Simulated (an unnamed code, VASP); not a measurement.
**C (amorphous carbon) in two plane-wave programs**

One calculation is typed for both programs; each brings its own data sets. How far apart do they land? The cell is taken from a series of runs on this material, whose earlier steps may have relaxed, scaled, displaced or heated it; both programs get it as it stands.

Main program and level: unnamed code; plane waves, with VASP 6.6.1 beside it; PBE.

**1. Starting point**

The cell holds 160 atoms: 160 C. Cell: a = 12.341 Å, b = 12.341 Å, c = 12.341 Å, α = 90.0°, β = 90.0°, γ = 90.0°. As first built, before any earlier steps moved the atoms or strained the cell (in the runner's words): 160 atoms (160 C) placed at random at 1.7 g/cm^3, melted at 6000 K for 10 ps at fixed volume with the LCBOP (Los and Fasolino, Phys. Rev. B 68, 024107 (2003)). Quenched from 4800 K to 100 K at 500 K/ps and fixed volume, held 5 ps.

**2. VASP: single point, PBE**

With cell and atoms fixed, the geometry can't cause a difference; cores, projectors, grids and the points listed under the comparison can.

Lines of VASP's logs that name or quote its potential files are left out.

File INCAR:

```
SYSTEM = C
PREC = Accurate
ENCUT = 600
EDIFF = 1E-06
NELM = 120
ISMEAR = 0
SIGMA = 0.025
LREAL = Auto
ALGO = Normal
GGA = PE
NBANDS = 432
LORBIT = 11
LWAVE = .FALSE.
LCHARG = .FALSE.
ISIF = 2
LASPH = .TRUE.
GGA_COMPAT = .FALSE.
```

File POSCAR:

```
C
1.0
   12.3406000000      0.0000000000      0.0000000000
    0.0000000000     12.3406000000      0.0000000000
    0.0000000000      0.0000000000     12.3406000000
C
160
Direct
    0.2762100000      0.7797400000      0.6662600000
    0.7320200000      0.8691200000      0.0323400000
    0.7388400000      0.9206800000      0.7420900000
    0.6384900000      0.9716800000      0.7030000000
    0.8888300000      0.0689100000      0.4711000000
    0.1758200000      0.1957700000      0.2608000000
    0.4655800000      0.3690600000      0.7268300000
    0.8493400000      0.1833100000      0.0243600000
    0.3569900000      0.5246400000      0.0241900000
    0.5080700000      0.6150600000      0.8147700000
    0.6046600000      0.1538600000      0.6423600000
    0.7671800000      0.1659000000      0.1022800000
    0.7395000000      0.8305200000      0.9206700000
    0.1672600000      0.7943100000      0.3613600000
    0.5614600000      0.2704000000      0.4879000000
    0.0558200000      0.7576900000      0.6559100000
    0.9371200000      0.2919000000      0.8515700000
    0.7209900000      0.7826300000      0.1096600000
    0.8916300000      0.7164900000      0.2942600000
    0.3983100000      0.6281300000      0.5991500000
    0.3510600000      0.4084400000      0.0063900000
    0.4277000000      0.9994400000      0.4006300000
    0.4072500000      0.4026000000      0.4451200000
    0.2845600000      0.2043400000      0.2244200000
    0.4286100000      0.6930900000      0.7842900000
    0.7575300000      0.5526400000      0.1757600000
    0.3360400000      0.4405500000      0.5352000000
    0.0866100000      0.2696800000      0.6016200000
    0.0955100000      0.8097500000      0.9700700000
    0.5677600000      0.1358600000      0.7575700000
[... 124 atom lines left out ...]
    0.3615200000      0.7255500000      0.2850700000
    0.3249400000      0.2199700000      0.7571200000
    0.2959500000      0.3543500000      0.6071900000
    0.1035000000      0.2667900000      0.2013600000
    0.3687600000      0.3057800000      0.6844600000
    0.6763900000      0.8950400000      0.4678300000
```

File KPOINTS:

```
Automatic mesh
0
Gamma
1 1 1
0 0 0
```

PAW data sets: C (PBE family, release 64).

Command:

```bash
$ export OMP_NUM_THREADS=3
$ mpirun -np 1 vasp_gam
```

Numbers of over 12 decimals in the logs are rounded to 6 here.

The program printed:

```text
[banner, memory and clock lines left out]
running    1 mpi-ranks, on    1 nodes
[...]
Offloading initialized ...    1 GPUs detected
[...]
LDA part: xc-table for (Slater+PW92), standard interpolation
 POSCAR, INCAR and KPOINTS ok, starting setup
[...]
entering main loop
       N       E                     dE             d eps       ncg     rms          rms(c)
DAV:   1     0.504451723127E+04    0.50445E+04   -0.38194E+05   864   0.159E+03
DAV:   2    -0.853096135936E+03   -0.58976E+04   -0.55809E+04  1112   0.342E+02
DAV:   3    -0.137162079744E+04   -0.51852E+03   -0.49958E+03  1032   0.102E+02
DAV:   4    -0.138958312453E+04   -0.17962E+02   -0.17759E+02  1096   0.200E+01
[...]
DAV:  24    -0.131728608938E+04    0.64557E-05   -0.62433E-06   792   0.495E-03    0.481E-03
DAV:  25    -0.131728608823E+04    0.11565E-05   -0.20513E-06   720   0.277E-03    0.298E-03
DAV:  26    -0.131728608822E+04    0.65156E-08   -0.70998E-07   544   0.164E-03
   1 F= -.13172861E+04 E0= -.13172763E+04  d E =-.194939E-01
```

From OUTCAR (step 2):

```text
  FREE ENERGIE OF THE ION-ELECTRON SYSTEM (eV)
  ---------------------------------------------------
  free  energy   TOTEN  =     -1317.2860882208 eV

  energy  without entropy=    -1317.2665942956  energy(sigma->0) =    -1317.27634126
```

The gap is under twice the smearing width, so the edge states are partly filled and the run can't tell a small gap from a semimetal.

**3. The unnamed code: single point, PBE**

The unnamed code runs on its default PAW (the set named soft_2) files.

The same cell, functional, mesh and smearing now go to the unnamed code, which takes its cutoff from its data sets.

File input.yaml:

```yaml
crystal:
  lattice:
    - [12.3406, 0.0, 0.0]
    - [0.0, 12.3406, 0.0]
    - [0.0, 0.0, 12.3406]
  atoms:
    - { symbol: C, position: [0.27621, 0.77974, 0.66626] }
    - { symbol: C, position: [0.73202, 0.86912, 0.03234] }
    - { symbol: C, position: [0.73884, 0.92068, 0.74209] }
    - { symbol: C, position: [0.63849, 0.97168, 0.703] }
    - { symbol: C, position: [0.88883, 0.06891, 0.4711] }
    - { symbol: C, position: [0.17582, 0.19577, 0.2608] }
    - { symbol: C, position: [0.46558, 0.36906, 0.72683] }
    - { symbol: C, position: [0.84934, 0.18331, 0.02436] }
    - { symbol: C, position: [0.35699, 0.52464, 0.02419] }
    - { symbol: C, position: [0.50807, 0.61506, 0.81477] }
    - { symbol: C, position: [0.60466, 0.15386, 0.64236] }
    - { symbol: C, position: [0.76718, 0.1659, 0.10228] }
    - { symbol: C, position: [0.7395, 0.83052, 0.92067] }
    - { symbol: C, position: [0.16726, 0.79431, 0.36136] }
    - { symbol: C, position: [0.56146, 0.2704, 0.4879] }
    - { symbol: C, position: [0.05582, 0.75769, 0.65591] }
    - { symbol: C, position: [0.93712, 0.2919, 0.85157] }
    - { symbol: C, position: [0.72099, 0.78263, 0.10966] }
    - { symbol: C, position: [0.89163, 0.71649, 0.29426] }
    - { symbol: C, position: [0.39831, 0.62813, 0.59915] }
    - { symbol: C, position: [0.35106, 0.40844, 0.00639] }
    - { symbol: C, position: [0.4277, 0.99944, 0.40063] }
    - { symbol: C, position: [0.40725, 0.4026, 0.44512] }
    - { symbol: C, position: [0.28456, 0.20434, 0.22442] }
    - { symbol: C, position: [0.42861, 0.69309, 0.78429] }
    - { symbol: C, position: [0.75753, 0.55264, 0.17576] }
    - { symbol: C, position: [0.33604, 0.44055, 0.5352] }
    - { symbol: C, position: [0.08661, 0.26968, 0.60162] }
    - { symbol: C, position: [0.09551, 0.80975, 0.97007] }
    - { symbol: C, position: [0.56776, 0.13586, 0.75757] }
[... 124 atom lines left out ...]
    - { symbol: C, position: [0.36152, 0.72555, 0.28507] }
    - { symbol: C, position: [0.32494, 0.21997, 0.75712] }
    - { symbol: C, position: [0.29595, 0.35435, 0.60719] }
    - { symbol: C, position: [0.1035, 0.26679, 0.20136] }
    - { symbol: C, position: [0.36876, 0.30578, 0.68446] }
    - { symbol: C, position: [0.67639, 0.89504, 0.46783] }
kpoints:
  mp_grid: { grid: [1, 1, 1] }
hamiltonian:
  xc: pbe
scf:
  occupations: { method: gaussian, width: 0.025 }
output:
  forces: true
  stress: true
  populations: true
  dos:
    method: { smearing: { sigma: 0.1 } }
    de: 0.1
    projected: { site_lists: { C: [C] } }
  eigenvalues: true
  write_density: true
  write_potential: true
  volumetric_format: npy
  elf: true
```

Command:

```bash
$ dft run input.yaml --threads 4 --pin off --max-ram 15872MiB --backend cpu --events-out ev --progress --plain --runs-dir out
```

The program printed:

```text
Engine: dft, aarch64-unknown-linux-gnu
Pseudopotentials: kind: paw
Pseudopotential: C, paw, valence charge 4, recommended cutoff 420 eV (normal), C.paw
Functional definition: PBE
  parameter kappa = 0.804
  parameter beta = 0.066725
  exchange = pbe_x(kappa = kappa, mu = beta*pi^2/3)
  correlation = pbe_c(beta = beta)
Crystal: 160 atoms, lattice volume = 1879.355 Å³
Basis set: ecut = 420 eV, 36785 PW (Γ), exchange–correlation on 180×180×180 points (8 copies of the dense FFT grid, shifted against one another)
Bands: 480, of which v1, the nominal top of the filled ones, is band 320 counted from 1 (319 counted from 0)
Symmetry: 1 space group operations
Space group: P1 (ITA 1), of the structure as read, at distance tolerance 1.2e-4 Å
k-points: 1
Non-local potential: C, projectors of the file, l = 0: 2, l = 1: 2, l = 2: 1
PAW form: soft (Blöchl's): semilocal exchange-correlation on the pseudo side does not see the compensation charge
PAW one-centre angular grid: C, 110 points (default); XC on 64 Gauss nodes
Initial density: superposition of atomic densities (neutral atoms: chi_scale 0, normalization atom), corrected by the library's trained network
Initial wavefunctions: pseudopotential atomic-orbital guess
Functional: x = pbe(κ = 0.804, μ = 0.219515), c = pbe(β = 0.066725)
SCF iter   1: F=—  HF=-39992.185352 eV  |F-HF|=—  |Δ(HF+E_count)|=         —  Δρ=1.39e-2  dr2=1.10e1  ethr=1.77e-3  ⟨swp⟩=6.0  Hψ=2117  notcnv=0  defer=99
preconditioner: auto → LDOS  [insulator: Δε(μ)=0.029 eV  Ē_g=13.266 eV  σ=0.025 eV  W_gap=0.59  n_scr=388 (ndim 8)  ℏωp=21.7 eV  f_vac=0.179  D(μ)=66.90/eV (n_scr^D=484)  ε∞_Penn≈3.7  β→1.0]
SCF iter   2: F=—  HF=-39991.351659 eV  |F-HF|=—  |Δ(HF+E_count)|=   8.34e-1  Δρ=6.45e-3  dr2=1.54e0  ethr=1.72e-3  ⟨swp⟩=2.0  Hψ=561  notcnv=0  defer=149
SCF iter   3: F=—  HF=-39991.229940 eV  |F-HF|=—  |Δ(HF+E_count)|=   1.22e-1  Δρ=2.22e-3  dr2=1.57e-1  ethr=2.41e-4  ⟨swp⟩=2.0  Hψ=575  notcnv=0  defer=149
SCF iter   4: F=—  HF=-39991.217521 eV  |F-HF|=—  |Δ(HF+E_count)|=   1.24e-2  Δρ=8.74e-4  dr2=2.58e-2  ethr=2.45e-5  ⟨swp⟩=2.0  Hψ=630  notcnv=0  defer=149
SCF iter   5: F=—  HF=-39991.215585 eV  |F-HF|=—  |Δ(HF+E_count)|=   1.94e-3  Δρ=3.79e-4  dr2=5.20e-3  ethr=4.03e-6  ⟨swp⟩=2.0  Hψ=424  notcnv=0  defer=149
SCF iter   6: F=—  HF=-39991.215363 eV  |F-HF|=—  |Δ(HF+E_count)|=   2.23e-4  Δρ=1.92e-4  dr2=1.16e-3  ethr=8.13e-7  ⟨swp⟩=2.0  Hψ=565  notcnv=0  defer=149
SCF iter   7: F=—  HF=-39991.215310 eV  |F-HF|=—  |Δ(HF+E_count)|=   5.31e-5  Δρ=8.71e-5  dr2=2.42e-4  ethr=1.82e-7  ⟨swp⟩=2.0  Hψ=617  notcnv=0  defer=149
SCF iter   8: F=—  HF=-39991.215321 eV  |F-HF|=—  |Δ(HF+E_count)|=   1.09e-5  Δρ=3.86e-5  dr2=4.72e-5  ethr=3.78e-8  ⟨swp⟩=2.0  Hψ=415  notcnv=0  defer=149
SCF iter   9: F=—  HF=-39991.218969 eV  |F-HF|=—  |Δ(HF+E_count)|=   3.65e-3  Δρ=2.16e-5  dr2=1.55e-5  ethr=7.38e-9  ⟨swp⟩=2.0  Hψ=561  notcnv=0  defer=149
SCF iter  10: F=—  HF=-39991.218968 eV  |F-HF|=—  |Δ(HF+E_count)|=   4.11e-7  Δρ=1.20e-5  dr2=4.76e-6  ethr=2.43e-9  ⟨swp⟩=2.0  Hψ=414  notcnv=0  defer=149
SCF iter  11: F=—  HF=-39991.218968 eV  |F-HF|=—  |Δ(HF+E_count)|=   1.44e-7  Δρ=6.41e-6  dr2=1.35e-6  ethr=7.44e-10  ⟨swp⟩=2.0  Hψ=564  notcnv=0  defer=149
SCF iter  12: F=—  HF=-39991.218968 eV  |F-HF|=—  |Δ(HF+E_count)|=   4.15e-8  Δρ=2.94e-6  dr2=2.78e-7  ethr=2.12e-10  ⟨swp⟩=2.0  Hψ=383  notcnv=0  defer=149
SCF iter  13: F=-39991.218968 eV  HF=-39991.218968 eV  |F-HF|=5.01e-8  |Δ(HF+E_count)|=  5.38e-10  Δρ=1.40e-6  dr2=6.48e-8  ethr=1.56e-11  ⟨swp⟩=27.0  Hψ=4552  notcnv=0
SCF 1 converged in 13 iterations: F = -39991.218968 eV  dr2 = 6.48e-8
  greatest PAW one-centre occupation: 0.688 electrons in one spin orbital (limit 2), on the C atom at site 43 (counted from 0), in its partial waves of l = 0
[...]
atom 158  C      0.53923879     0.66898468    -1.13733414
  atom 159  C     -0.54893071    -0.46209209    -0.18017202
  atom 160  C      2.06774750    -1.85463547     1.15015500
  max |Σ_I F_I| component: 3.35e-5 eV/Å
--- Stress (GPa, compression-positive) ---
      -12.216819       0.372465      -0.507930
        0.372464     -12.994252      -1.319769
       -0.507931      -1.319769      -8.570773
  P = ⅓ Tr σ = -11.2606 GPa (-112.606 kbar)
--- Band table (eV) ---
  k-point 0: bands = [... 316 lower, 3.7271, 3.8096, 3.8731, 3.8901, 3.9312, 3.9388, 3.9790, 4.0308, ... 156 higher]
--- Löwdin populations: 160 sites ---
  site symbol       q [e]
     0      C      3.9453
     1      C      3.9508
     2      C      3.9732
     3      C      3.9380
     4      C      3.9430
     5      C      3.9336
     6      C      3.9817
     7      C      3.9987
     8      C      3.9365
     9      C      3.9558
    10      C      3.9287
    11      C      3.9348
    12      C      3.9397
    13      C      3.9555
    14      C      3.9396
    15      C      3.9941
    16      C      3.9728
    17      C      3.9551
    18      C      3.9142
    19      C      3.9110
    20      C      3.9625
    21      C      3.9854
    22      C      3.9789
    23      C      3.9447
[...]
152      C      3.9706
   153      C      3.9750
   154      C      3.9525
   155      C      3.9432
   156      C      3.9700
   157      C      3.9470
   158      C      3.9409
   159      C      3.9777
  spilling = 0.009897 (of n_electrons = 640.000000)
```

It took 60 s on 4 threads of Arm Neoverse V1, shared host; peak memory 2.6 GiB.

**4. Comparison**

Known differences besides the potentials themselves: the cutoff is 420 eV in the unnamed code and 600 eV in VASP (PREC = Accurate, projectors in real space). Total energies have different zeros and are not compared.

Compared:

```csv
quantity,unnamed code,VASP,difference
pressure (GPa),-11.26,-11.30,+0.04
```

Forces on 10 of the 160 atoms, those with the largest forces and the largest differences (eV/Å; atoms numbered as in POSCAR):

```
atom         unnamed x, y, z            VASP x, y, z
  C9   -0.814, 0.476, -1.394   -0.848, 0.467, -1.400
 C36    2.493, -3.400, 2.972    2.509, -3.383, 2.970
 C48   4.216, -2.444, -0.736   4.220, -2.441, -0.741
 C61   -0.639, -4.499, 2.186   -0.650, -4.478, 2.184
 C83   -0.869, 0.406, -2.015   -0.864, 0.421, -1.983
 C86    2.161, 3.521, -2.358    2.143, 3.512, -2.349
C100   0.980, -2.041, -4.062   0.988, -2.048, -4.060
C131    -1.883, 0.469, 5.460    -1.882, 0.478, 5.456
C140  -1.238, -0.302, -0.137  -1.211, -0.310, -0.120
C148     4.089, 1.108, 2.208     4.105, 1.118, 2.211
```

The forces differ by 9.9 meV/Å r.m.s., which is 0.7 % of the r.m.s. force of 1.438 eV/Å (both taken over all components).

**5. Results**

```yaml
r_m_s_force_difference_single_point_pbe: 0.69 % of the r.m.s. force
```

What this shows: The r.m.s. force difference is 0.69 % of the r.m.s. force (single point, PBE), within the 3 % picked in this series as the mark of a large difference. How closely two codes agree says nothing of how well the functional describes the real material.

[Lines on the potential files, build, host, timing and source positions are cut from VASP's logs without a mark.]

[Logs are printed without paths, hosts, clocks, repeated set-up lines and the standing remarks that a program may print on its own settings, such as how far it seeks lower states.]

[Hosts, paths, dates, database ids (printed as entryN), source tags and the programs' standing remarks are cut or masked in the printed files.]

[VASP runs that did not converge can be left out without a line of their own.]
